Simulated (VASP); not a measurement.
# Si11N16 (a cell with a defect) in VASP: a series of runs

The runs below take Si11N16 (a cell with a defect) through single point, with PBE.

Program: VASP 6.6.1. These are calculated values, not measurements. Logs are shortened: lines on timing, memory, paths and dates and some standing lists are left out, and cuts for length are marked.

### 1 The cell of the first run

The cell holds a defect, 27 atoms: a = 7.663 Å, b = 7.663 Å, c = 5.852 Å, α = 90.00°, β = 90.00°, γ = 120.00°.

### 2 Single point, PBE

Contents of INCAR:

```
SYSTEM = Si11N16
PREC = Accurate ; ENCUT = 520
EDIFF = 1E-6 ; ISMEAR = -1
SIGMA = 0.01 ; LREAL = .False.
LASPH = .True. ; NELM = 120
ALGO = Normal ; ISIF = 2
LWAVE = .False. ; LCHARG = .False.
GGA = PE ; NBANDS = 81
GGA_COMPAT = .False.
```

Contents of KPOINTS:

```
Automatic mesh
0
Gamma
  1 1 1
  0.25 0.25 0.25
```

Contents of POSCAR:

```
Si11N16
1.0
    7.6633883300      0.0000000000      0.0000000000
   -3.8316941700      6.6366889800      0.0000000000
    0.0000000000      0.0000000000      5.8522780000
Si N
11 16
Direct
    0.2313702378      0.8268164745      0.3881393248
    0.4259433400      0.2022634841      0.1255186484
    0.8305126660      0.5935527389      0.1260921462
    0.1599396676      0.4202346151      0.3651909064
    0.5980128086      0.7644934765      0.3741851508
    0.7670306169      0.1662920832      0.1246562494
    0.2313579021      0.8272184941      0.8625394568
    0.8237909895      0.5845814449      0.6267537674
    0.1614614444      0.4207663346      0.8768571495
    0.5973032981      0.7642959952      0.8728889174
    0.7684567322      0.1700372255      0.6246527583
    0.3384285662      0.6685736473      0.3745074163
    0.6715712667      0.3300739892      0.1336684132
    0.9705564913      0.6686157235      0.3747857541
    0.3005881754      0.9541020641      0.1255979510
    0.6700120801      0.6936563149      0.1236292157
    0.2955226324      0.3106773071      0.2374480088
    0.0136769249      0.3548003153      0.1199203344
    0.7103488729      0.0252484802      0.3731939473
    0.3380286718      0.6692979645      0.8717548470
    0.6892059221      0.3345093836      0.6299252014
    0.9704639866      0.6706767153      0.8775635133
    0.2986138958      0.9670271020      0.6252863114
    0.6652076953      0.6895002557      0.6236365730
    0.3020140386      0.3154322292      1.0040877377
    0.0452793966      0.3141292373      0.6210782344
    0.7092292631      0.0251371454      0.8754931094
```

Potentials or basis: VASP PAW PBE potentials, release 64 (Si, N).

The run is started by

```console
$ cat potpaw_PBE.64/Si/POTCAR potpaw_PBE.64/N/POTCAR > POTCAR
$ mpirun -np 1 vasp_std > vasp.out
```

OUTCAR:

```text
SYSTEM = Si11N16
   PREC = Accurate
   ENCUT = 520
   EDIFF = 1E-6
   ISMEAR = -1
   LREAL = .False.
   LASPH = .True.
   NELM = 120
   ISIF = 2
   GGA = PE

 ion  position               nearest neighbor table
   1  0.231  0.827  0.388-  23 1.67  14 1.75  15 1.75  12 1.77   7 2.78   4 2.88   2 2.93   8 3.06
                             7 3.08   5 3.08   3 3.08
   2  0.426  0.202  0.126-  13 1.63  15 1.65  17 1.72  25 1.73   6 2.76   7 2.93   1 2.93   3 3.05

   3  0.831  0.594  0.126-  22 1.73  14 1.73  16 1.75  13 1.76   8 2.92   8 2.93   2 3.05   5 3.05
                             6 3.06  10 3.07   1 3.08   7 3.09
   4  0.160  0.420  0.365-  12 1.70  26 1.72  18 1.73  17 1.79   9 2.86   1 2.88   9 2.99   6 3.00
                            11 3.04   5 3.06
   5  0.598  0.764  0.374-  19 1.74  24 1.74  12 1.74  16 1.75  10 2.92  10 2.93   6 3.05   3 3.05
                             4 3.06  11 3.07   8 3.08   1 3.08
   6  0.767  0.166  0.125-  18 1.71  19 1.73  27 1.74  13 1.74   2 2.76  11 2.93  11 2.93   4 3.00
                             9 3.02   5 3.05  10 3.06   3 3.06
   7  0.231  0.827  0.863-  23 1.67  22 1.75  15 1.76  20 1.77   1 2.78   9 2.89   2 2.93   8 3.05
                            10 3.07   1 3.08   3 3.09
   8  0.824  0.585  0.627-  21 1.66  24 1.76  22 1.76  14 1.77   3 2.92   3 2.93  11 2.99   7 3.05
                             1 3.06  10 3.06   5 3.08
   9  0.161  0.421  0.877-  20 1.70  26 1.72  18 1.73  25 1.80   4 2.86   7 2.89   4 2.99   6 3.02
                            11 3.03  10 3.05
  10  0.597  0.764  0.873-  27 1.74  24 1.74  20 1.74  16 1.75   5 2.92   5 2.93   9 3.05   6 3.06
                             8 3.06  11 3.07   3 3.07   7 3.07
  11  0.768  0.170  0.625-  21 1.65  27 1.76  19 1.76  26 1.84   6 2.93   6 2.93   8 2.99   9 3.03
                             4 3.04  10 3.07   5 3.07
  12  0.338  0.669  0.375-   4 1.70   5 1.74   1 1.77
  13  0.672  0.330  0.134-   2 1.63   6 1.74   3 1.76
  14  0.971  0.669  0.375-   3 1.73   1 1.75   8 1.77
  15  0.301  0.954  0.126-   2 1.65   1 1.75   7 1.76
  16  0.670  0.694  0.124-   3 1.75   5 1.75  10 1.75
  17  0.296  0.311  0.237-  25 1.37   2 1.72   4 1.79
  18  0.014  0.355  0.120-   6 1.71   9 1.73   4 1.73
  19  0.710  0.025  0.373-   6 1.73   5 1.74  11 1.76
  20  0.338  0.669  0.872-   9 1.70  10 1.74   7 1.77
  21  0.689  0.335  0.630-  11 1.65   8 1.66
  22  0.970  0.671  0.878-   3 1.73   7 1.75   8 1.76
  23  0.299  0.967  0.625-   7 1.67   1 1.67
  24  0.665  0.690  0.624-   5 1.74  10 1.74   8 1.76
  25  0.302  0.315  0.004-  17 1.37   2 1.73   9 1.80
  26  0.045  0.314  0.621-   4 1.72   9 1.72  11 1.84
  27  0.709  0.025  0.875-   6 1.74  10 1.74  11 1.76

  LATTYP: Found a hexagonal cell.
 ALAT       =     7.6633883300
 C/A-ratio  =     0.7636671597

  Lattice vectors:

 A1 = (   7.6633883300,   0.0000000000,   0.0000000000)
 A2 = (  -3.8316941700,   6.6366889800,   0.0000000000)
 A3 = (   0.0000000000,   0.0000000000,   5.8522780000)

Analysis of symmetry for initial positions (statically):
=====================================================================
 Subroutine PRICEL returns:
 Original cell was already a primitive cell.

 Routine SETGRP: Setting up the symmetry group for a
 hexagonal supercell.

 Subroutine GETGRP returns: Found  1 space group operations
 (whereof  1 operations were pure point group operations)
 out of a pool of 24 trial point group operations.

The static configuration has the point symmetry C_1 .

Analysis of symmetry for dynamics (positions and initial velocities):
=====================================================================
 Subroutine PRICEL returns:
 Original cell was already a primitive cell.

 Routine SETGRP: Setting up the symmetry group for a
 hexagonal supercell.

 Subroutine GETGRP returns: Found  1 space group operations
 (whereof  1 operations were pure point group operations)
 out of a pool of 24 trial point group operations.

The dynamic configuration has the point symmetry C_1 .

 Subroutine INISYM returns: Found  1 space group operations
 (whereof  1 operations are pure point group operations),
 and found     1 'primitive' translations

----------------------------------------------------------------------------------------

                                     Primitive cell

  volume of cell :     297.6441

  direct lattice vectors                    reciprocal lattice vectors
[... 67 lines left out ...]

 KPOINTS: Automatic mesh

Automatic generation of k-mesh.
 Grid dimensions read from file:
 generate k-points for:    1    1    1

 Generating k-lattice:

  Cartesian coordinates                     Fractional coordinates (reciprocal lattice)
     0.130490582  0.075338772  0.000000000     1.000000000  0.000000000  0.000000000
     0.000000000  0.150677545  0.000000000     0.000000000  1.000000000  0.000000000
     0.000000000  0.000000000  0.170873632     0.000000000  0.000000000  1.000000000

  Length of vectors
     0.150677545  0.150677545  0.170873632

  Shift w.r.t. Gamma in fractional coordinates (k-lattice)
     0.250000000  0.250000000  0.250000000

 Subroutine IBZKPT returns following result:
 ===========================================

 Found      6 irreducible k-points:

 Following reciprocal coordinates:
            Coordinates               Weight
  0.250000  0.250000  0.250000      2.000000
 -0.250000  0.500000  0.250000      2.000000
  0.500000  0.250000  0.250000      2.000000
 -0.250000 -0.250000  0.250000      2.000000
  0.250000  0.500000  0.250000      2.000000
  0.500000 -0.250000  0.250000      2.000000
   k-points           NKPTS =      6   k-points in BZ     NKDIM =      6   number of bands    NBANDS=     81
   number of dos      NEDOS =    301   number of ions     NIONS =     27
   total plane-waves  NPLWV = 172800
   dimension x,y,z NGX =    60 NGY =   60 NGZ =   48
   dimension x,y,z NGXF=   120 NGYF=  120 NGZF=   96
   ions per type =              11  16
   NGX,Y,Z   is equivalent  to a cutoff of  13.02, 13.02, 13.64 a.u.
   NGXF,Y,Z  is equivalent  to a cutoff of  26.03, 26.03, 27.27 a.u.
 SYSTEM =  Si11N16
   PREC   = accura    normal or accurate (medium, high low for compatibility)
   ISTART =      0    job   : 0-new  1-cont  2-samecut
   ICHARG =      2    charge: 1-file 2-atom 10-const
   ISPIN  =      1    spin polarized calculation?
   LNONCOLLINEAR =      F non collinear calculations
   LSORBIT =      F    spin-orbit coupling
   LASPH  =      T    aspherical Exc in radial PAW
   ENCUT  =  520.0 eV  38.22 Ry    6.18 a.u.  14.25 14.25 10.88*2*pi/ulx,y,z
   NELM   =    120;   NELMIN=  2; NELMDL= -5     # of ELM steps
   EDIFF  = 0.1E-05   stopping-criterion for ELM
   LREAL  =      F    real-space projection
   EDIFFG = 0.1E-04   stopping-criterion for IOM
   NSW    =      0    number of steps for IOM
   IBRION =     -1    ionic relax: 0-MD 1-quasi-New 2-CG
   NFREE  =      0    steps in history (QN), initial steepest desc. (CG)
   ISIF   =      2    stress and relaxation
   ISYM   =      2    0-nonsym 1-usesym 2-fastsym
   POTIM  = 0.5000    time-step for ionic-motion
   TEBEG  =    0.0;   TEEND  =   0.0 temperature during run
   PSTRESS=    0.0 pullay stress
   NELECT =     124.0000    total number of electrons
   NUPDOWN=      -1.0000    fix difference up-down
   EMIN   =  10.00;   EMAX   =-10.00  energy-range for DOS
   EFERMI =   0.00;   METHOD = LEGACY
   ISMEAR =    -1;   SIGMA  =   0.01  broadening in eV -4-tet -1-fermi 0-gaus
   EFERMI_NEDOS =   21; number of points for ismear=-14 and -15
   IALGO  =     38    algorithm
   IMIX   =      4    mixing-type and parameters
     AMIX     =   0.40;   BMIX     =  1.00
     AMIX_MAG =   1.60;   BMIX_MAG =  1.00
  volume/ion in A,a.u.               =      11.02        74.39
  Fermi-wavevector in a.u.,A,eV,Ry     =   1.222690  2.310549 20.340308  1.494970
  Thomas-Fermi vector in A             =   2.357828
   LORBIT       =      0    0 simple, 1 ext, 2 COOP (PROOUT), +10 PAW based schemes
   GGA     = PE    functional components
   LHFCALC =     F    Hartree Fock is set to
   AEXX    =    0.0000 exact exchange contribution
   IVDW    =     0    specifies the selected vdW correction
   LEPSILON=     F    determine dielectric tensor
   LRPA    =     F    only Hartree local field effects (RPA)
 non-spin polarized calculation
  energy-cutoff  :      520.00
  volume of cell :      297.64
 maximum number of plane-waves:      8005
 NGX is ok and might be reduce to    60
   NGX = 29   NGY = 29   NGZ = 21

 number of electron     123.9999999 magnetization

 Free energy of the ion-electron system (eV)
  ---------------------------------------------------
  ext. energy  EPLUGINS =         0.00000000
  ---------------------------------------------------
  free energy    TOTEN  =      -212.89667248 eV

  energy without entropy =     -212.88733648  energy(sigma->0) =     -212.89200448

 E-fermi :   5.8975     XC(G=0): -10.3949

 val. band max:        5.8878737965   @ k =   0.5000   0.2500   0.2500
 cond. band min:       5.9058440920   @ k =   0.2500   0.5000   0.2500
 fundamental gap:      0.0179702955
 Fermi energy:         5.8975187525

 k-point     1 :       0.2500    0.2500    0.2500
  band No.  band energies     occupation
      1     -15.7137      2.00000
      2     -11.6420      2.00000
      3     -11.4497      2.00000
      4     -10.7355      2.00000
      5     -10.5033      2.00000
      6     -10.3197      2.00000
[... 451 lines left out ...]
     73      12.0628      0.00000
     74      12.1667      0.00000
 [bands above 74 left out]

------------------------ aborting loop because EDIFF is reached ----------------------------------------

  FORCE on cell =-STRESS in cart. coord.  units (eV):
  Direction    XX          YY          ZZ          XY          YZ          ZX
  --------------------------------------------------------------------------------------
  -------------------------------------------------------------------------------------
  Total       18.9579659     14.9350433     -0.7395132     -1.1073492     -0.1519808      0.3666353
  in kB      102.0481353     80.3932934     -3.9806983     -5.9607089     -0.8180920      1.9735478
  external PRESSURE =      59.4869101 kB  Pullay stress =       0.0000000 kB

 VOLUME and BASIS-vectors are now :
 -----------------------------------------------------------------------------
  energy-cutoff  :      520.00
  volume of cell :      297.64
      direct lattice vectors                 reciprocal lattice vectors
     7.663388330  0.000000000  0.000000000     0.130490582  0.075338772  0.000000000
    -3.831694170  6.636688980  0.000000000     0.000000000  0.150677545  0.000000000
     0.000000000  0.000000000  5.852278000     0.000000000  0.000000000  0.170873632

 POSITION                                       TOTAL-FORCE (eV/Angst)
 -----------------------------------------------------------------------------------
     -1.39503      5.48732      2.27150         0.036779     -0.037700      0.034789
      2.48916      1.34236      0.73457        -0.133394      0.002320     -0.051796
      4.09023      3.93922      0.73793        -0.041171     -0.105252      0.044411
     -0.38453      2.78897      2.13720         0.102715      0.073452     -0.085870
      1.65350      5.07371      2.18984        -0.056163     -0.111488     -0.007197
      5.24087      1.10363      0.72952         0.104492      0.076765     -0.064089
[... 19 lines left out ...]
     -0.85665      2.08478      3.63472        -0.131356     -0.066383      0.126399
      5.33878      0.16683      5.12363         0.006613      0.070747      0.043240
 -----------------------------------------------------------------------------------
    total drift:                                0.000523     -0.000404     -0.000297

  FREE ENERGIE OF THE ION-ELECTRON SYSTEM (eV)
  ---------------------------------------------------
  free  energy   TOTEN  =      -212.8966724849 eV

  energy  without entropy=     -212.8873364773  energy(sigma->0) =     -212.89200448
```

Wall time 12 min (1 thread of Intel Xeon 8481C, shared host); peak memory 0.46 GiB.

Results:

```yaml
Free_energy: -212.8967 eV
Pressure: 5.9 GPa
Largest_force: 0.356 eV/Å
Band_gap_on_the_k_mesh: 0.02 eV
```

Forces in eV/Å, atoms in the order of the input:
```
Si   0.037 -0.038  0.035
Si  -0.133  0.002 -0.052
Si  -0.041 -0.105  0.044
Si   0.103  0.073 -0.086
Si  -0.056 -0.111 -0.007
Si   0.104  0.077 -0.064
Si   0.006  0.018  0.002
Si  -0.045  0.004 -0.123
Si   0.106 -0.038 -0.012
Si   0.013 -0.079  0.050
Si   0.062 -0.014 -0.023
N   -0.081 -0.058 -0.008
N    0.135  0.152 -0.161
N    0.078  0.076  0.129
N    0.018 -0.067 -0.078
N    0.002  0.022  0.025
N   -0.005  0.140  0.327
N   -0.158 -0.087  0.098
N   -0.024  0.077  0.002
N   -0.034 -0.062  0.030
N    0.009  0.027  0.050
N    0.079 -0.002 -0.169
N    0.009  0.059 -0.044
N    0.043  0.006  0.059
N   -0.101 -0.075 -0.195
N   -0.131 -0.066  0.126
N    0.007  0.071  0.043
```

Stress tensor (GPa, compression positive):
```
10.20 -0.60  0.20
-0.60  8.04 -0.08
 0.20 -0.08 -0.40
```

### 3 Single point, PBE

Contents of INCAR:

```
SYSTEM = Si11N16
PREC = Accurate
ENCUT = 520
EDIFF = 1E-6
ISMEAR = -1
SIGMA = 0.01
LREAL = .False.
LASPH = .True.
NELM = 120
ALGO = Normal
ISIF = 2
LWAVE = .False.
LCHARG = .True.
GGA = PE
LELF = .True.
LVHAR = .True.
NELECT = 126.0
NBANDS = 81
GGA_COMPAT = .False.
```

KPOINTS is that of step 2.

Contents of POSCAR:

```
Si11N16
1.0
    7.6633883346      0.0000000000      0.0000000000
   -3.8316941673      6.6366889768      0.0000000000
    0.0000000000      0.0000000000      5.8522779955
Si N
11 16
Direct
    0.2290162266      0.8303635033      0.3825709616
    0.4059927485      0.2235530003      0.1258698233
    0.8221930648      0.5899632058      0.1274438922
    0.1731170345      0.4062186670      0.3660812646
    0.5889366722      0.7629276653      0.3749617258
    0.7640370790      0.1717854965      0.1250030935
    0.2307771313      0.8296323766      0.8689112392
    0.8235995930      0.5908243729      0.6292661878
    0.1769319765      0.4036728891      0.8764413038
    0.5885759730      0.7617003442      0.8749144559
    0.7661391193      0.1715713169      0.6268529966
    0.3298340300      0.6678785684      0.3705575564
    0.6650415389      0.3295939947      0.1326712258
    0.9661392438      0.6730680839      0.3738501556
    0.3013692702      0.9653753576      0.1260644173
    0.6703671607      0.7007995323      0.1255423573
    0.3297959366      0.3170306943      0.3379742529
    0.0209452859      0.3377855623      0.1193976812
    0.7023542552      0.0259008109      0.3742997912
    0.3300166879      0.6652011555      0.8754183059
    0.6943082711      0.3411850623      0.6388769459
    0.9676416810      0.6773723779      0.8821959161
    0.2956197080      0.9622138127      0.6259600690
    0.6698719153      0.7010108318      0.6247946093
    0.3374486970      0.3150758837      0.9043480123
    0.0372103283      0.3190457096      0.6209940504
    0.7012623371      0.0242028624      0.8768706695
```

Potentials or basis: VASP PAW PBE potentials, release 64 (Si, N).

The run is started by

```console
$ cat potpaw_PBE.64/Si/POTCAR potpaw_PBE.64/N/POTCAR > POTCAR
$ mpirun -np 1 vasp_std > vasp.out
```

It took 6 min on 1 thread of Intel Xeon (Emerald Rapids), shared host; peak memory 0.47 GiB.

Results (log left out):

| Quantity | Value |
| --- | --- |
| Free energy | -201.0005 eV |
| Largest force | 0.489 eV/Å |

Forces in eV/Å, atoms in the order of the input:
```
Si   0.094 -0.050  0.141
Si  -0.121  0.041  0.039
Si  -0.040 -0.024  0.030
Si  -0.058  0.218 -0.048
Si  -0.093 -0.126  0.002
Si   0.133  0.070 -0.020
Si  -0.062  0.014 -0.055
Si  -0.006  0.140 -0.139
Si   0.116 -0.075 -0.064
Si   0.038 -0.095  0.037
Si   0.187 -0.074 -0.100
N   -0.011 -0.087  0.041
N    0.093  0.065 -0.053
N    0.028  0.075  0.113
N    0.006 -0.080 -0.041
N    0.021  0.008  0.002
N    0.429 -0.186 -0.144
N   -0.144 -0.127  0.123
N   -0.035  0.106  0.031
N   -0.070  0.025  0.052
N   -0.095  0.030 -0.192
N    0.018 -0.033 -0.154
N    0.049 -0.016  0.006
N    0.008 -0.007  0.040
N   -0.360  0.151  0.079
N   -0.112 -0.069  0.260
N   -0.014  0.108  0.011
```

Levels at points of the mesh, in eV from the Fermi level:
```
           k point  band 60  band 61  band 62  band 63  band 64  band 65  band 66  band 67
(0.25, 0.25, 0.25)    -0.57    -0.36    -0.22    -0.17     0.23     5.02     5.17     5.38
```

Caveat: the cell carries a net charge on a neutralising background, which shifts energy and pressure; the cell is charged against a uniform background, so pressure and absolute levels hang on convention.
